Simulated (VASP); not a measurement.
Here is a VASP 6.6.1 calculation.

Contents of INCAR:

```
SYSTEM = Na16PS7
PREC = Accurate
ENCUT = 520
EDIFF = 1E-7
ISMEAR = -1
SIGMA = 0.01
LREAL = Auto
LASPH = .True.
NELM = 100
ALGO = Fast
ISIF = 2
LWAVE = .False.
LCHARG = .False.
GGA = PE
NELECT = 160.0
NBANDS = 98
```

KPOINTS

```
regular mesh
0
Gamma
  3 3 3
  0 0 0
```

The input POSCAR:

```
Na16PS7
1.0
    0.0000000000      6.5470000000      6.5470000000
    6.5470000000      0.0000000000      6.5470000000
    6.5470000000      6.5470000000      0.0000000000
Na P S
16 1 7
Direct
    0.1225444104      0.1225444104      0.1225444104
    0.1225444104      0.1225444104      0.6323667687
    0.1225444104      0.6323667687      0.1225444104
    0.1211668981      0.6262777006      0.6262777006
    0.6323667687      0.1225444104      0.1225444104
    0.6262777006      0.1211668981      0.6262777006
    0.6262777006      0.6262777006      0.1211668981
    0.6262777006      0.6262777006      0.6262777006
    0.3737222994      0.3737222994      0.3737222994
    0.3737222994      0.3737222994      0.8788331019
    0.3737222994      0.8788331019      0.3737222994
    0.3676332313      0.8774555896      0.8774555896
    0.8788331019      0.3737222994      0.3737222994
    0.8774555896      0.3676332313      0.8774555896
    0.8774555896      0.8774555896      0.3676332313
    0.8774555896      0.8774555896      0.8774555896
    0.0000000000      0.0000000000      0.0000000000
    0.0000000000      0.0000000000      0.5000000000
    0.0000000000      0.5000000000      0.0000000000
    0.0000000000      0.5000000000      0.5000000000
    0.5000000000      0.0000000000      0.0000000000
    0.5000000000      0.0000000000      0.5000000000
    0.5000000000      0.5000000000      0.0000000000
    0.5000000000      0.5000000000      0.5000000000
```

Potentials or basis: VASP PAW PBE potentials, release 64 (Na_pv, P, S).

Command:

```bash
$ cat potpaw_PBE.64/Na_pv/POTCAR potpaw_PBE.64/P/POTCAR potpaw_PBE.64/S/POTCAR > POTCAR
$ mpirun -np 1 vasp_std > vasp.out
```

(1) What does it give for the largest force?

(2) Predict the band gap on the k mesh.

## Answers

(1) 0.011 eV/Å.

(2) 1.03 eV, direct.

Caveat: the cell carries a net charge on a neutralising background, which shifts energy and pressure; the cell is charged against a uniform background, so pressure and absolute levels hang on convention.

Time and hardware: the PBE single point behind this (24 atoms in its input) needed 6.8 min on one MPI rank of Intel Xeon Platinum 8559C (Emerald Rapids). The host was shared with other jobs.
